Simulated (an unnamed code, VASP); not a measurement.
# Cross-check of Cd (hcp) between VASP and the unnamed code

One calculation is typed for both programs; each brings its own data sets. How far apart do they land? The cell is taken from a series of runs on this material, whose earlier steps may have relaxed, scaled, displaced or heated it; both programs get it as it stands.

Method: plane waves, with VASP 6.6.1 beside it; r2SCANh with an exact-exchange share of 0.1, in the unnamed code.

## 1. The structure

It takes space group P6_3/mmc (No. 194, hexagonal). The conventional cell has a = 2.961 Å, b = 2.961 Å, c = 5.797 Å, α = 90.00°, β = 90.00°, γ = 120.00°. Nearest to Cd lie 6 Cd at 2.96 Å.

## 2. The unnamed code: single point, r2SCANh with an exact-exchange share of 0.1

The unnamed code runs on its default PAW (the set named soft_2) files.

With cell and atoms fixed, the geometry can't cause a difference; cores, projectors, grids and the points listed under the comparison can.

input.yaml

```yaml
crystal:
  lattice:
    - [2.9614495262, 0.0, 0.0]
    - [-1.4807247631, 2.5646905217, 0.0]
    - [0.0, 0.0, 5.797318426]
  atoms:
    - { symbol: Cd, position: [0.3333333333, 0.6666666667, 0.25] }
    - { symbol: Cd, position: [0.6666666667, 0.3333333333, 0.75] }
basis:
  ecutwfc: 500
  xc_grid: 2
hamiltonian:
  xc: r2scanh
kpoints:
  mp_grid: { grid: [9, 9, 4] }
scf:
  occupations: { method: fermi_dirac, width: 0.05 }
  max_iter: 150
output:
  forces: true
  stress: true
checkpoint:
  write: "../Cd.r2scanh.run"
  compress: false
  write_wavefunctions: false
  write_every: 100000
```

Started as:

```bash
dft run input.yaml --threads 8 --pin off --max-ram 13189MiB --backend cpu --events-out ev --progress --plain --runs-dir out
```

Numbers of over 12 decimals in the logs are rounded to 6 here.

The log of the run:

```text
Warning: output.stress: scf.convergence.dr2_threshold = 1e-7 eV (the SCF's general default) is looser than the 2e-10 eV advised for a printed stress (1e-10 eV for each atom of the cell: 2). What an SCF threshold leaves in a stress goes as its square root, and in the free energy as the threshold itself, and one threshold admits the most on a small cell: [figures from the program's tests cut] Set scf.convergence.dr2_threshold to 2e-10 eV or tighter. The threshold is an SCF's pass mark: one that does not reach it within its budget of iterations ends unconverged, or closes short of it on a stop that the run arms, and scf.convergence.dr2_threshold's page says what that costs each kind of run
Warning: output.stress: scf.exx.energy_threshold = 1e-6 eV is looser than the 2e-8 eV advised for a stress under a hybrid functional (1e-8 eV for each atom of the cell: 2). Every SCF of the exchange loop can meet its threshold on dr2 while the loop round them stops early: no threshold on dr2 bounds what that leaves in the stress. Set scf.exx.energy_threshold to 2e-8 eV or tighter. The threshold is the loop's pass mark: a loop that does not reach it within its budget of cycles ends unconverged, and scf.exx.energy_threshold's page has the law
Engine: dft, x86_64-unknown-linux-gnu
Pseudopotentials: kind: paw
Pseudopotential: Cd, paw, valence charge 20, recommended cutoff 500 eV (meta_gga), Cd.paw
Functional definition: r2SCANh
  parameter a = 0.1
  parameter k0 = 0.174
  parameter k1 = 0.065
  parameter a1 = 4.9479
  exchange = (1 - a)*r2scan_x(k0 = k0, k1 = k1, a1 = a1) + a*exact_x
  correlation = r2scan_c
Crystal: 2 atoms, lattice volume = 44.032 Å³
Basis set: ecut = 500 eV, 1137 PW (Γ), exchange–correlation on 48×48×90 points (8 copies of the dense FFT grid, shifted against one another)
Bands: 24, of which v1, the nominal top of the filled ones, is band 20 counted from 1 (19 counted from 0)
Symmetry: 24 space group operations
Space group: P63/mmc (ITA 194), of the structure as read, at distance tolerance 3.5e-5 Å
k-points: 36 of 324
Non-local potential: Cd, projectors of the file, l = 0: 3, l = 1: 2, l = 2: 2, l = 3: 1
PAW form: soft (Blöchl's): semilocal exchange-correlation on the pseudo side does not see the compensation charge
PAW frozen core: Cd, regenerated for the run's functional, and the local potential with it (the file was generated under x = pbe(κ = 0.804, μ = 0.219515), c = pbe(β = 0.066725))
PAW one-centre angular grid: Cd, 590 points (default); XC on 160 Gauss nodes
Initial density: superposition of atomic densities (neutral atoms: chi_scale 0, normalization atom), corrected by the library's trained network
Initial wavefunctions: pseudopotential atomic-orbital guess
Functional: x = r2scan, c = r2scan; τ floored in thin density (d = 2e-4 eV/Å³), warm-up for x = 0.9 r2scan + 0.1 exact, c = r2scan; τ floored in thin density (d = 2e-4 eV/Å³)
SCF iter   1: F=—  HF=-16536.343136 eV  |F-HF|=—  |Δ(HF+E_count)|=         —  Δρ=6.12e-3  dr2=7.98e-3  dr2_τ=1.34e-2  ethr=1.77e-3  ⟨swp⟩=8.9  Hψ=3699  notcnv=0
preconditioner: auto → none  [insulator: Δε(μ)=0.273 eV  Ē_g=13.966 eV  σ=0.050 eV  W_gap=0.74  n_scr=22 (ndim 8)  ℏωp=27.4 eV  f_vac=0.000  D(μ)=0.71/eV (n_scr^D=2)]
SCF iter   2: F=—  HF=-16536.348907 eV  |F-HF|=—  |Δ(HF+E_count)|=   5.77e-3  Δρ=3.20e-3  dr2=9.96e-4  dr2_τ=4.33e-4  ethr=1.99e-5  ⟨swp⟩=3.8  Hψ=2213  notcnv=0  defer=11
SCF iter   3: F=—  HF=-16536.349370 eV  |F-HF|=—  |Δ(HF+E_count)|=   4.64e-4  Δρ=1.02e-3  dr2=1.96e-4  dr2_τ=2.04e-5  ethr=2.49e-6  ⟨swp⟩=3.1  Hψ=2057  notcnv=0  defer=4
iter 4 solved again at ethr=9.01e-9 eV; its pass at ethr=4.89e-7 eV (dr2=3.60e-6 eV) is discarded
SCF iter   4: F=—  HF=-16536.349444 eV  |F-HF|=—  |Δ(HF+E_count)|=   7.32e-5  Δρ=1.22e-4  dr2=3.79e-6  dr2_τ=7.38e-7  ethr=9.01e-9  ⟨swp⟩=3.9  Hψ=3753  notcnv=0  defer=2
SCF iter   5: F=—  HF=-16536.349449 eV  |F-HF|=—  |Δ(HF+E_count)|=   5.45e-6  Δρ=3.69e-5  dr2=3.34e-7  dr2_τ=3.63e-8  ethr=9.01e-9  ⟨swp⟩=3.1  Hψ=2048  notcnv=0  defer=1
SCF iter   6: F=—  HF=-16536.349450 eV  |F-HF|=—  |Δ(HF+E_count)|=   5.97e-7  Δρ=5.62e-6  dr2=1.27e-8  dr2_τ=4.69e-10  ethr=8.35e-10  ⟨swp⟩=3.1  Hψ=1984  notcnv=0  defer=1
SCF iter   7: F=-16536.349450 eV  HF=-16536.349450 eV  |F-HF|=4.33e-10  |Δ(HF+E_count)|=   1.63e-8  Δρ=1.24e-6  dr2=6.72e-10  dr2_τ=1.88e-11  ethr=3.18e-11  ⟨swp⟩=3.2  Hψ=2051  notcnv=0  defer=1
SCF 1 converged in 7 iterations: F = -16536.349450 eV  dr2 = 6.72e-10
  greatest PAW one-centre occupation: 1.001 electrons in one spin orbital (limit 2), on the Cd atom at site 1 (counted from 0), in its partial waves of l = 0
Initial density: handed on by an earlier stage of this run
Initial wavefunctions: those handed on with the density
Functional: x = 0.9 r2scan + 0.1 exact, c = r2scan; τ floored in thin density (d = 2e-4 eV/Å³)
Frozen-core exchange: fock
iter 1 solved again at ethr=1.98e-6 eV; its pass at ethr=1.00e-1 eV (dr2=7.94e-4 eV) is discarded
SCF iter   1: F=—  HF=-16536.091280 eV  |F-HF|=—  |Δ(HF+E_count)|=         —  Δρ=2.26e-3  dr2=1.80e-3  dr2_τ=2.96e-4  ethr=1.98e-6  ⟨swp⟩=5.2  Hψ=4591  notcnv=0
eigensolver tolerance schedule calibrated: the retry pair's looser diagonalisation under-reported the residual by θ = 0.55 (0.12/decade); ethr = c·dr2/N_el runs at the constant in force after the calibration composes with the one it found (an armed cap, an earlier calibration), c = 7.3e-2
preconditioner: auto → none  [insulator: Δε(μ)=0.354 eV  Ē_g=14.966 eV  σ=0.050 eV  W_gap=0.71  n_scr=22 (ndim 8)  ℏωp=27.4 eV  f_vac=0.000  D(μ)=0.63/eV (n_scr^D=2)]
SCF iter   2: F=—  HF=-16536.091559 eV  |F-HF|=—  |Δ(HF+E_count)|=   2.79e-4  Δρ=9.00e-4  dr2=8.78e-5  dr2_τ=5.65e-5  ethr=1.98e-6  ⟨swp⟩=3.1  Hψ=2186  notcnv=0
SCF iter   3: F=—  HF=-16536.091654 eV  |F-HF|=—  |Δ(HF+E_count)|=   9.50e-5  Δρ=3.63e-4  dr2=1.74e-5  dr2_τ=3.96e-6  ethr=1.58e-7  ⟨swp⟩=3.1  Hψ=1700  notcnv=0  defer=3
SCF iter   4: F=—  HF=-16536.091680 eV  |F-HF|=—  |Δ(HF+E_count)|=   2.67e-5  Δρ=6.75e-5  dr2=1.18e-6  dr2_τ=1.34e-7  ethr=3.19e-8  ⟨swp⟩=3.4  Hψ=2224  notcnv=0  defer=3
SCF iter   5: F=-16536.091681 eV  HF=-16536.091681 eV  |F-HF|=1.61e-7  |Δ(HF+E_count)|=   9.16e-7  Δρ=2.17e-5  dr2=1.87e-7  dr2_τ=1.03e-8  ethr=2.15e-9  ⟨swp⟩=3.7  Hψ=2512  notcnv=0  defer=4
SCF 2 stopped early in 5 iterations: F = -16536.091681 eV  dr2 = 1.87e-7
hybrid outer 1: dexx = +5.803e-4 eV, tail = 9.43e-7 eV
Frozen-core exchange: fock
SCF iter   1: F=—  HF=-16536.091685 eV  |F-HF|=—  |Δ(HF+E_count)|=         —  Δρ=9.73e-6  dr2=1.04e-8  dr2_τ=1.40e-8  ethr=1.18e-8  ⟨swp⟩=5.7  Hψ=2073  notcnv=0
preconditioner: auto → none  [insulator: Δε(μ)=0.351 eV  Ē_g=14.940 eV  σ=0.050 eV  W_gap=0.71  n_scr=22 (ndim 8)  ℏωp=27.4 eV  f_vac=0.000  D(μ)=0.62/eV (n_scr^D=2)]
SCF iter   2: F=-16536.091685 eV  HF=-16536.091685 eV  |F-HF|=7.46e-10  |Δ(HF+E_count)|=   1.65e-7  Δρ=3.85e-6  dr2=2.70e-9  dr2_τ=3.38e-10  ethr=2.55e-11  ⟨swp⟩=4.1  Hψ=2541  notcnv=0  defer=5
SCF 3 converged in 2 iterations: F = -16536.091685 eV  dr2 = 2.70e-9
  Residual-converged pass: ⟨swp⟩=2.0  Hψ=1386  notcnv=0  max |occ|·‖R‖ = 2.4e-6 eV (tolerance 2.4e-6 eV)  dr2=2.69e-9  dr2_τ=3.39e-10  dr2_onsite=5.75e-10  max |Δocc| = 8.2e-14
hybrid outer 2: dexx = +7.125e-9 eV, tail = 7.30e-9 eV, Δε = 7.80e-4 eV (about 5.94e-5 eV left of the loop's levels)
hybrid SCF converged: 2 outer / 7 inner (+7 warm-up), last move |dexx| = 7.12e-9 eV, tail = 7.30e-9 eV
Stability not checked: this state was not tested for a lower state beside it, because the functional holds exact exchange (a hybrid, or Hartree-Fock), whose exchange loop this test does not read (fock_operator; see scf.lower_state_search)
Free energy (F): -16536.091685 eV
Frozen-core exchange: fock
Harris-Foulkes:  -16536.091685 eV  (|F-HF|=7.46e-10)
Internal energy: -16536.087036 eV  (E = F + TS)
E sigma→0 (E₀):  -16536.089361 eV
Entropy (-TS):   -0.004649 eV (-2.324 meV/atom)
Fermi energy:    14.544808 eV
--- Per-component energies (eV) ---
  E_band       = -897.201443
  E_kinetic    = 1011.807912
  E_local      = -5974.790279  (includes V_loc(G=0)·N_el)
  E_nonlocal   = 65.187940
  E_hartree    = 2812.290061
  E_xc         = -307.390338
  E_vxc        = -447.486800  (∫ρ·V_xc dr)
  E_exx        = -76.964945  (= α·E_x^exact, valence–valence)
  E_paw        = -8162.308715  (= ΣΔE_a)
  E_vpaw       = -1053.599505  (= ΣTr[D̂ρ^β])
  E_aug_tail   = 0.000012  (compensation charges beyond the density's cutoff)
  E_vtau       = 31.032703  (kinetic-family band-sum trace: ∫τ·v_τ [+ j·A + Jᵃ·Aᵃ] dr)
  E_ewald      = -5902.457525
  E_core_change = -1.461159  (= ΣΔE_core)
  E_smearing   = -0.004649  (= −TS)
  E_closure    = -0.000000  (closes the sum)
  Σ components = -16536.091685   (vs F -16536.091685, Δ=0.00e0)
--- Forces (eV/Å), atoms counted from 1 ---
  atom   1  Cd     0.00000000     0.00000000     0.00000000
  atom   2  Cd    -0.00000000    -0.00000000     0.00000000
  max |Σ_I F_I| component: 1.85e-17 eV/Å
--- Stress (GPa, compression-positive) ---
       -1.716522       0.000000       0.000000
       -0.000000      -1.716522       0.000000
        0.000000       0.000000       3.166430
  P = ⅓ Tr σ = -0.0889 GPa (-0.889 kbar)
--- Band table (eV; the first three rows and the last of 36) ---
  k-point 0: bands = [... 16 lower, 4.5430, 4.5430, 4.6330, 10.3122, 10.8657, 24.3841, 29.1301]
  k-point 1: bands = [... 16 lower, 4.5185, 4.5185, 5.0126, 8.0088, 13.8332, 21.6941, 29.1959]
  k-point 2: bands = [... 16 lower, 4.4528, 4.4528, 6.1438, 6.1438, 17.7289, 17.7289, 29.4322]
  k-point 35: bands = [... 16 lower, 4.4939, 4.4939, 15.6155, 15.6155, 16.4293, 16.4293, 16.4759]
  guard bands above this table: 1 of the run's 24 bands, where the rule asks 3: the bands that hold charge and the lowest empty level above them stay in the table. The solve was not asked for them (output.publish_guard_bands: true or output.eigenvalues: true publishes all)
```

The job ended after 10 s (8 threads of Intel Xeon 6975P-C (Granite Rapids), shared host).

The column dr2 measures how far the density is from self-consistency, as an energy; F and HF (Harris–Foulkes) agree once it is small.

The run ends at a pressure of -0.09 GPa.

(Part 1 of 2 ends here.)

[Lines on the potential files, build, host, timing and source positions are cut from VASP's logs without a mark.]

[Logs are printed without paths, hosts, clocks, repeated set-up lines and the standing remarks that a program may print on its own settings, such as how far it seeks lower states.]

[Hosts, paths, dates, database ids (printed as entryN), source tags and the programs' standing remarks are cut or masked in the printed files.]

[VASP runs that did not converge can be left out without a line of their own.]
